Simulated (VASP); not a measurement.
# Ba3Cd2As4 (C2/m) in VASP: single point with r2SCAN

Aim: the single point of Ba3Cd2As4 with r2SCAN.

All numbers are computed with VASP 6.6.1; they aren't measurements. Logs are shortened: lines on timing, memory, paths and dates and some standing lists are left out, and cuts for length are marked.

## 1. The cell of the first run

Symmetry: C2/m, No. 12, monoclinic system. The conventional cell has a = 17.185 Å, b = 4.628 Å, c = 7.348 Å, α = 90.00°, β = 112.35°, γ = 90.00°. Ba (site symmetry m) has 8 As at 3.41 to 4.20 Å and 3 Cd at 3.59 to 3.65 Å and 7 Ba at 4.01 to 4.86 Å within 4.9 Å. Within 4.3 Å of Ba (site symmetry 2/m) lie 6 As at 3.29 to 3.36 Å and 4 Cd at 3.79 Å and 2 Ba at 4.01 Å. Cd (site symmetry m) has 4 As at 2.75 to 2.82 Å and 2 Cd at 3.51 Å and 5 Ba at 3.59 to 3.79 Å within 3.8 Å. As (site symmetry m) has 3 Cd at 2.75 to 2.79 Å and 4 Ba at 3.29 to 3.44 Å within 3.6 Å. As (site symmetry m) has 1 As at 2.48 Å and 1 Cd at 2.82 Å and 6 Ba at 3.36 to 3.55 Å within 3.6 Å.

## 2. Single point, r2SCAN

POSCAR

```
Ba3Cd2As4
1.0
    8.5925504765     -2.3138324231     -0.0036079126
    8.5925504765      2.3138324231     -0.0036079126
   -2.7913719663      0.0000000000      6.7970285135
Ba Cd As
3 2 4
Direct
    0.1422491381      0.1422491381      0.5779255691
    0.8577508619      0.8577508619      0.4220744309
    0.0000000000      0.0000000000      0.0000000000
    0.3307551996      0.3307551996      0.0296809644
    0.6692448004      0.6692448004      0.9703190356
    0.2071547753      0.2071547753      0.1897489750
    0.7928452247      0.7928452247      0.8102510250
    0.4940865317      0.4940865317      0.3262701994
    0.5059134683      0.5059134683      0.6737298006
```

INCAR.step1

```
SYSTEM = Ba3Cd2As4
PREC = Accurate ; ENCUT = 520
ISMEAR = -1 ; SIGMA = 0.1
LREAL = .False. ; LASPH = .True.
NELM = 80 ; NBANDS = 47
GGA = PE ; ALGO = Normal
EDIFF = 1E-4 ; LWAVE = .True.
LCHARG = .False.
```

INCAR.step2

```
SYSTEM = Ba3Cd2As4
PREC = Accurate ; ENCUT = 520
EDIFF = 1E-6 ; ISMEAR = -1
SIGMA = 0.1 ; LREAL = .False.
LASPH = .True. ; NELM = 80
ALGO = Normal ; ISIF = 2
LWAVE = .False. ; LCHARG = .False.
METAGGA = R2SCAN ; LMIXTAU = .True.
NBANDS = 47 ; ISTART = 1
```

KPOINTS

```
Automatic mesh
0
Gamma
  5 5 3
  0 0 0
```

Potentials or basis: VASP PAW PBE potentials, release 64 (Ba_sv, Cd, As).

Run with:

```sh
$ cat potpaw_PBE.64/Ba_sv/POTCAR potpaw_PBE.64/Cd/POTCAR potpaw_PBE.64/As/POTCAR > POTCAR
$ cp INCAR.step1 INCAR
$ mpirun -np 1 vasp_std > vasp.out
$ cp INCAR.step2 INCAR
$ mpirun -np 1 vasp_std > vasp.out
```

OUTCAR:

```text
SYSTEM = Ba3Cd2As4
   PREC = Accurate
   ENCUT = 520
   EDIFF = 1E-6
   ISMEAR = -1
   LREAL = .False.
   LASPH = .True.
   NELM = 80
   ISIF = 2
   METAGGA = R2SCAN
   ISTART = 1

 ion  position               nearest neighbor table
   1  0.142  0.142  0.578-   7 3.41   7 3.41   8 3.42   8 3.42   6 3.44   9 3.55   9 3.55   5 3.59
                             5 3.59   4 3.65   3 4.01   2 4.58   3 4.62
   2  0.858  0.858  0.422-   6 3.41   6 3.41   9 3.42   9 3.42   7 3.44   8 3.55   8 3.55   4 3.59
                             4 3.59   5 3.65   3 4.01   1 4.58   3 4.62
   3  0.000  0.000  0.000-   6 3.29   7 3.29   9 3.36   9 3.36   8 3.36   8 3.36   4 3.79   5 3.79
                             4 3.79   5 3.79   1 4.01   2 4.01   2 4.62   1 4.62
   4  0.331  0.331  0.030-   7 2.75   7 2.75   6 2.79   8 2.82   5 3.51   5 3.51   2 3.59   2 3.59
                             1 3.65   3 3.79   3 3.79
   5  0.669  0.669  0.970-   6 2.75   6 2.75   7 2.79   9 2.82   4 3.51   4 3.51   1 3.59   1 3.59
                             2 3.65   3 3.79   3 3.79
   6  0.207  0.207  0.190-   5 2.75   5 2.75   4 2.79   3 3.29   2 3.41   2 3.41   1 3.44
   7  0.793  0.793  0.810-   4 2.75   4 2.75   5 2.79   3 3.29   1 3.41   1 3.41   2 3.44
   8  0.494  0.494  0.326-   9 2.48   4 2.82   3 3.36   3 3.36   1 3.42   1 3.42   2 3.55   2 3.55

   9  0.506  0.506  0.674-   8 2.48   5 2.82   3 3.36   3 3.36   2 3.42   2 3.42   1 3.55   1 3.55

  LATTYP: Found a base centered monoclinic cell.
 ALAT       =    17.1851024679
 B/A-ratio  =     0.2692835178
 C/A-ratio  =     0.4275727152
 COS(beta)  =    -0.3802764011

  Lattice vectors:

 A1 = (   8.5925504765,  -2.3138324231,  -0.0036079126)
 A2 = (   8.5925504765,   2.3138324231,  -0.0036079126)
 A3 = (  -2.7913719663,   0.0000000000,   6.7970285135)

Analysis of symmetry for initial positions (statically):
=====================================================================
 Subroutine PRICEL returns:
 Original cell was already a primitive cell.

 Routine SETGRP: Setting up the symmetry group for a
 base centered monoclinic supercell.

 Subroutine GETGRP returns: Found  4 space group operations
 (whereof  4 operations were pure point group operations)
 out of a pool of  4 trial point group operations.

The static configuration has the point symmetry C_2h.

Analysis of symmetry for dynamics (positions and initial velocities):
=====================================================================
 Subroutine PRICEL returns:
 Original cell was already a primitive cell.

 Routine SETGRP: Setting up the symmetry group for a
 base centered monoclinic supercell.

 Subroutine GETGRP returns: Found  4 space group operations
 (whereof  4 operations were pure point group operations)
 out of a pool of  4 trial point group operations.

The dynamic configuration has the point symmetry C_2h.

 Subroutine INISYM returns: Found  4 space group operations
 (whereof  4 operations are pure point group operations),
 and found     1 'primitive' translations

----------------------------------------------------------------------------------------

                                     Primitive cell

  volume of cell :     270.2267

  direct lattice vectors                    reciprocal lattice vectors
     8.592550476 -2.313832423 -0.003607913     0.058199976 -0.216091708  0.023901295
     8.592550476  2.313832423 -0.003607913     0.058199976  0.216091708  0.023901295
    -2.791371966  0.000000000  6.797028513     0.000061786  0.000000000  0.147148488

  length of vectors
     8.898637940  8.898637940  7.347880924     0.225064736  0.225064736  0.147148501

  position of ions in fractional coordinates (direct lattice)
     0.142249138  0.142249138  0.577925569
     0.857750862  0.857750862  0.422074431
     0.000000000  0.000000000  0.000000000
     0.330755200  0.330755200  0.029680964
     0.669244800  0.669244800  0.970319036
     0.207154775  0.207154775  0.189748975
     0.792845225  0.792845225  0.810251025
     0.494086532  0.494086532  0.326270199
     0.505913468  0.505913468  0.673729801

  ion indices of the primitive-cell ions
   primitive index   ion index
                 1           1
                 2           2
                 3           3
                 4           4
                 5           5
                 6           6
                 7           7
                 8           8
                 9           9

----------------------------------------------------------------------------------------

 KPOINTS: Automatic mesh

Automatic generation of k-mesh.
 Grid dimensions read from file:
 generate k-points for:    5    5    3

 Generating k-lattice:

  Cartesian coordinates                     Fractional coordinates (reciprocal lattice)
     0.011639995 -0.043218342  0.004780259     0.200000000  0.000000000  0.000000000
     0.011639995  0.043218342  0.004780259     0.000000000  0.200000000  0.000000000
     0.000020595  0.000000000  0.049049496     0.000000000  0.000000000  0.333333333

  Length of vectors
     0.045012947  0.045012947  0.049049500

  Shift w.r.t. Gamma in fractional coordinates (k-lattice)
     0.000000000  0.000000000  0.000000000

 Subroutine IBZKPT returns following result:
 ===========================================

 Found     24 irreducible k-points:

 Following reciprocal coordinates:
            Coordinates               Weight
  0.000000  0.000000  0.000000      1.000000
  0.200000 -0.000000  0.000000      4.000000
  0.400000  0.000000  0.000000      4.000000
  0.200000  0.200000  0.000000      2.000000
  0.400000  0.200000  0.000000      4.000000
 -0.400000  0.200000 -0.000000      4.000000
[... 16 lines left out ...]
 -0.200000 -0.400000  0.333333      4.000000
 -0.200000 -0.200000  0.333333      2.000000
   k-points           NKPTS =     24   k-points in BZ     NKDIM =     24   number of bands    NBANDS=     47
   number of dos      NEDOS =    301   number of ions     NIONS =      9
   total plane-waves  NPLWV = 274400
   dimension x,y,z NGX =    70 NGY =   70 NGZ =   56
   dimension x,y,z NGXF=   140 NGYF=  140 NGZF=  112
   ions per type =               3   2   4
   NGX,Y,Z   is equivalent  to a cutoff of  13.08, 13.08, 12.67 a.u.
   NGXF,Y,Z  is equivalent  to a cutoff of  26.16, 26.16, 25.34 a.u.
 SYSTEM =  Ba3Cd2As4
   PREC   = accura    normal or accurate (medium, high low for compatibility)
   ISTART =      1    job   : 0-new  1-cont  2-samecut
   ICHARG =      0    charge: 1-file 2-atom 10-const
   ISPIN  =      1    spin polarized calculation?
   LNONCOLLINEAR =      F non collinear calculations
   LSORBIT =      F    spin-orbit coupling
   LASPH  =      T    aspherical Exc in radial PAW
   ENCUT  =  520.0 eV  38.22 Ry    6.18 a.u.  16.55 16.55 13.66*2*pi/ulx,y,z
   NELM   =     80;   NELMIN=  2; NELMDL=  0     # of ELM steps
   EDIFF  = 0.1E-05   stopping-criterion for ELM
   LREAL  =      F    real-space projection
   EDIFFG = 0.1E-04   stopping-criterion for IOM
   NSW    =      0    number of steps for IOM
   IBRION =     -1    ionic relax: 0-MD 1-quasi-New 2-CG
   NFREE  =      0    steps in history (QN), initial steepest desc. (CG)
   ISIF   =      2    stress and relaxation
   ISYM   =      2    0-nonsym 1-usesym 2-fastsym
   POTIM  = 0.5000    time-step for ionic-motion
   TEBEG  =    0.0;   TEEND  =   0.0 temperature during run
   PSTRESS=    0.0 pullay stress
   NELECT =      74.0000    total number of electrons
   NUPDOWN=      -1.0000    fix difference up-down
   EMIN   =  10.00;   EMAX   =-10.00  energy-range for DOS
   EFERMI =   0.00;   METHOD = LEGACY
   ISMEAR =    -1;   SIGMA  =   0.10  broadening in eV -4-tet -1-fermi 0-gaus
   EFERMI_NEDOS =   21; number of points for ismear=-14 and -15
   IALGO  =     38    algorithm
   IMIX   =      4    mixing-type and parameters
     AMIX     =   0.40;   BMIX     =  1.00
     AMIX_MAG =   1.60;   BMIX_MAG =  1.00
  volume/ion in A,a.u.               =      30.03       202.62
  Fermi-wavevector in a.u.,A,eV,Ry     =   1.063105  2.008976 15.377188  1.130191
  Thomas-Fermi vector in A             =   2.198578
   LORBIT       =      0    0 simple, 1 ext, 2 COOP (PROOUT), +10 PAW based schemes
   METAGGA = R2SCAN    functional components
   LHFCALC =     F    Hartree Fock is set to
   AEXX    =    0.0000 exact exchange contribution
   IVDW    =     0    specifies the selected vdW correction
   LEPSILON=     F    determine dielectric tensor
   LRPA    =     F    only Hartree local field effects (RPA)
 non-spin polarized calculation
  energy-cutoff  :      520.00
  volume of cell :      270.23
 maximum number of plane-waves:      7303
 NGX is ok and might be reduce to    70
   NGX = 33   NGY = 33   NGZ = 27

 number of electron      74.0000004 magnetization

 Free energy of the ion-electron system (eV)
  ---------------------------------------------------
  ext. energy  EPLUGINS =         0.00000000
  ---------------------------------------------------
  free energy    TOTEN  =      -187.50326275 eV

  energy without entropy =     -187.47480941  energy(sigma->0) =     -187.48903608

 E-fermi :   2.9888     XC(G=0):  -9.6507

 val. band max:        2.9290460245   @ k =  -0.2000  -0.2000   0.3333
 cond. band min:       3.0681749348   @ k =  -0.2000  -0.2000   0.3333
 fundamental gap:      0.1391289103
 Fermi energy:         2.9888046141

 k-point     1 :       0.0000    0.0000    0.0000
  band No.  band energies     occupation
      1     -25.9337      2.00000
      2     -25.8985      2.00000
      3     -25.8869      2.00000
      4     -11.1810      2.00000
      5     -11.1085      2.00000
      6     -10.8699      2.00000
[... 39 lines left out ...]
     46       6.1688      0.00000
     47       6.5212      0.00000

 k-point     2 :       0.2000   -0.0000    0.0000
  band No.  band energies     occupation
      1     -25.9291      2.00000
      2     -25.8959      2.00000
      3     -25.8829      2.00000
      4     -11.1391      2.00000
      5     -11.0801      2.00000
      6     -10.9154      2.00000
[... 39 lines left out ...]
     46       6.2945      0.00000
     47       6.8354      0.00000

 k-point     3 :       0.4000    0.0000    0.0000
  band No.  band energies     occupation
      1     -25.9214      2.00000
      2     -25.8917      2.00000
      3     -25.8765      2.00000
      4     -11.2588      2.00000
      5     -11.0672      2.00000
      6     -10.9110      2.00000
[... 39 lines left out ...]
     46       7.1973      0.00000
     47       7.2748      0.00000

 k-point     4 :       0.2000    0.2000    0.0000
  band No.  band energies     occupation
      1     -25.9327      2.00000
      2     -25.9006      2.00000
      3     -25.8858      2.00000
      4     -11.1727      2.00000
      5     -11.0942      2.00000
      6     -10.8692      2.00000
[... 939 lines left out ...]
     46       6.4534      0.00000
     47       6.7831      0.00000

 k-point    23 :      -0.2000   -0.4000    0.3333
  band No.  band energies     occupation
      1     -25.9223      2.00000
      2     -25.8994      2.00000
      3     -25.8862      2.00000
      4     -11.2235      2.00000
      5     -11.0496      2.00000
      6     -10.9120      2.00000
[... 39 lines left out ...]
     46       6.7057      0.00000
     47       6.9317      0.00000

 k-point    24 :      -0.2000   -0.2000    0.3333
  band No.  band energies     occupation
      1     -25.9266      2.00000
      2     -25.9031      2.00000
      3     -25.8895      2.00000
      4     -11.2945      2.00000
      5     -11.0707      2.00000
      6     -10.8699      2.00000
[... 39 lines left out ...]
     46       6.5613      0.00000
     47       6.5670      0.00000

------------------------ aborting loop because EDIFF is reached ----------------------------------------

  FORCE on cell =-STRESS in cart. coord.  units (eV):
  Direction    XX          YY          ZZ          XY          YZ          ZX
  --------------------------------------------------------------------------------------
  -------------------------------------------------------------------------------------
  Total        0.8095840      0.7938566      0.9709552      0.0000000      0.0000000      0.1116265
  in kB        4.8000339      4.7067859      5.7568060      0.0000000      0.0000000      0.6618352
  external PRESSURE =       5.0878753 kB  Pullay stress =       0.0000000 kB

 VOLUME and BASIS-vectors are now :
 -----------------------------------------------------------------------------
  energy-cutoff  :      520.00
  volume of cell :      270.23
      direct lattice vectors                 reciprocal lattice vectors
     8.592550476 -2.313832423 -0.003607913     0.058199976 -0.216091708  0.023901295
     8.592550476  2.313832423 -0.003607913     0.058199976  0.216091708  0.023901295
    -2.791371966  0.000000000  6.797028513     0.000061786  0.000000000  0.147148488

 POSITION                                       TOTAL-FORCE (eV/Angst)
 -----------------------------------------------------------------------------------
      0.83136      0.00000      3.92715         0.012368     -0.000000     -0.006159
     13.56237      0.00000      2.86266        -0.012368     -0.000000      0.006159
      0.00000      0.00000      0.00000         0.000000      0.000000      0.000000
      5.60121      0.00000      0.19936         0.007780     -0.000000     -0.001158
      8.79252      0.00000      6.59046        -0.007780     -0.000000      0.001158
      3.03032      0.00000      1.28823        -0.000170     -0.000000      0.006265
     11.36341      0.00000      5.50158         0.000170     -0.000000     -0.006265
      7.58019      0.00000      2.21410         0.005517     -0.000000     -0.033792
      6.81354      0.00000      4.57571        -0.005517     -0.000000      0.033792
 -----------------------------------------------------------------------------------
    total drift:                               -0.000000      0.000000      0.000000

  FREE ENERGIE OF THE ION-ELECTRON SYSTEM (eV)
  ---------------------------------------------------
  free  energy   TOTEN  =      -187.5032627546 eV

  energy  without entropy=     -187.4748094137  energy(sigma->0) =     -187.48903608
```

Run time: 21 min. Hardware: 1 thread of AMD EPYC 9R45 (Zen 5), shared host; peak memory 0.79 GiB.

Results:

* Free energy: -187.5033 eV
* Pressure: 0.5 GPa
* Largest force: 0.034 eV/Å
* Band gap on the k mesh: 0.14 eV

Forces on the atoms (eV/Å):
```
Ba   0.012  0.000 -0.006
Ba  -0.012  0.000  0.006
Ba   0.000  0.000  0.000
Cd   0.008  0.000 -0.001
Cd  -0.008  0.000  0.001
As   0.000  0.000  0.006
As   0.000  0.000 -0.006
As   0.006  0.000 -0.034
As  -0.006  0.000  0.034
```

Caveat: the PAW data sets were made with another functional, which shifts forces and pressure a little; spin-orbit coupling is left out, which moves the levels of the heavy elements. A k mesh can miss the band edges.
